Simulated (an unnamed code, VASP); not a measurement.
## RbIO3: VASP beside the unnamed code

```xyz
5
Lattice="3.2834 1.8956 2.7008 -3.2834 1.8956 2.7008 0.0000 -3.7913 2.7008" Properties=species:S:1:pos:R:3 pbc="T T T"
Rb    0.0000    0.0000    4.1779
I     0.0000    0.0000    0.0085
O    -1.8564    1.0718    1.8230
O     0.0000   -2.1436    1.8230
O     1.8564    1.0718    1.8230
```

Change from the starting cell: strain +0.030 along x and y, +0.030 along z, atoms carried along.

Alike in both runs: task single point; functional LDA; k mesh 6 × 6 × 6; occupations gaussian, width 0.05 eV; no spin polarisation.

|  | VASP | unnamed code |
| --- | --- | --- |
| version | VASP 6.6.1 | unnamed code |
| potentials or method | VASP PAW LDA potentials, release 64 (Rb_sv, I, O) | scalar-relativistic, plane waves, PAW |
| plane-wave cutoff (eV) | 520 | 420 |
| valence electrons in the cell | 34 | 44 |

VASP gave:

| Property | Result |
| --- | --- |
| gap on the k mesh at the Fermi level (eV) | 2.63 |
| least direct gap on the mesh (eV) | 2.63 |
| pressure (GPa) | -8.4 |
| largest component of the traceless stress (GPa) | 1.33 |
| rms of the force components (eV/Å) | 0.744 |

**Question.** What did the unnamed code give for the same quantities?

**Answer.** gap on the k mesh at the Fermi level (eV): 2.65; least direct gap on the mesh (eV): 2.65; pressure (GPa): -8.1; largest component of the traceless stress (GPa): 1.22; rms of the force components (eV/Å): 0.717.

Atom by atom the forces differ by 0.029 eV/Å (rms over components). The two sets of potentials don't hold the same shells in valence.

Caveats: spin-orbit coupling is left out, which moves the levels of the heavy elements; forces of over 1 eV/Å show positions far from the minimum, so gaps and moduli don't describe the material at rest. A k mesh can miss the band edges.
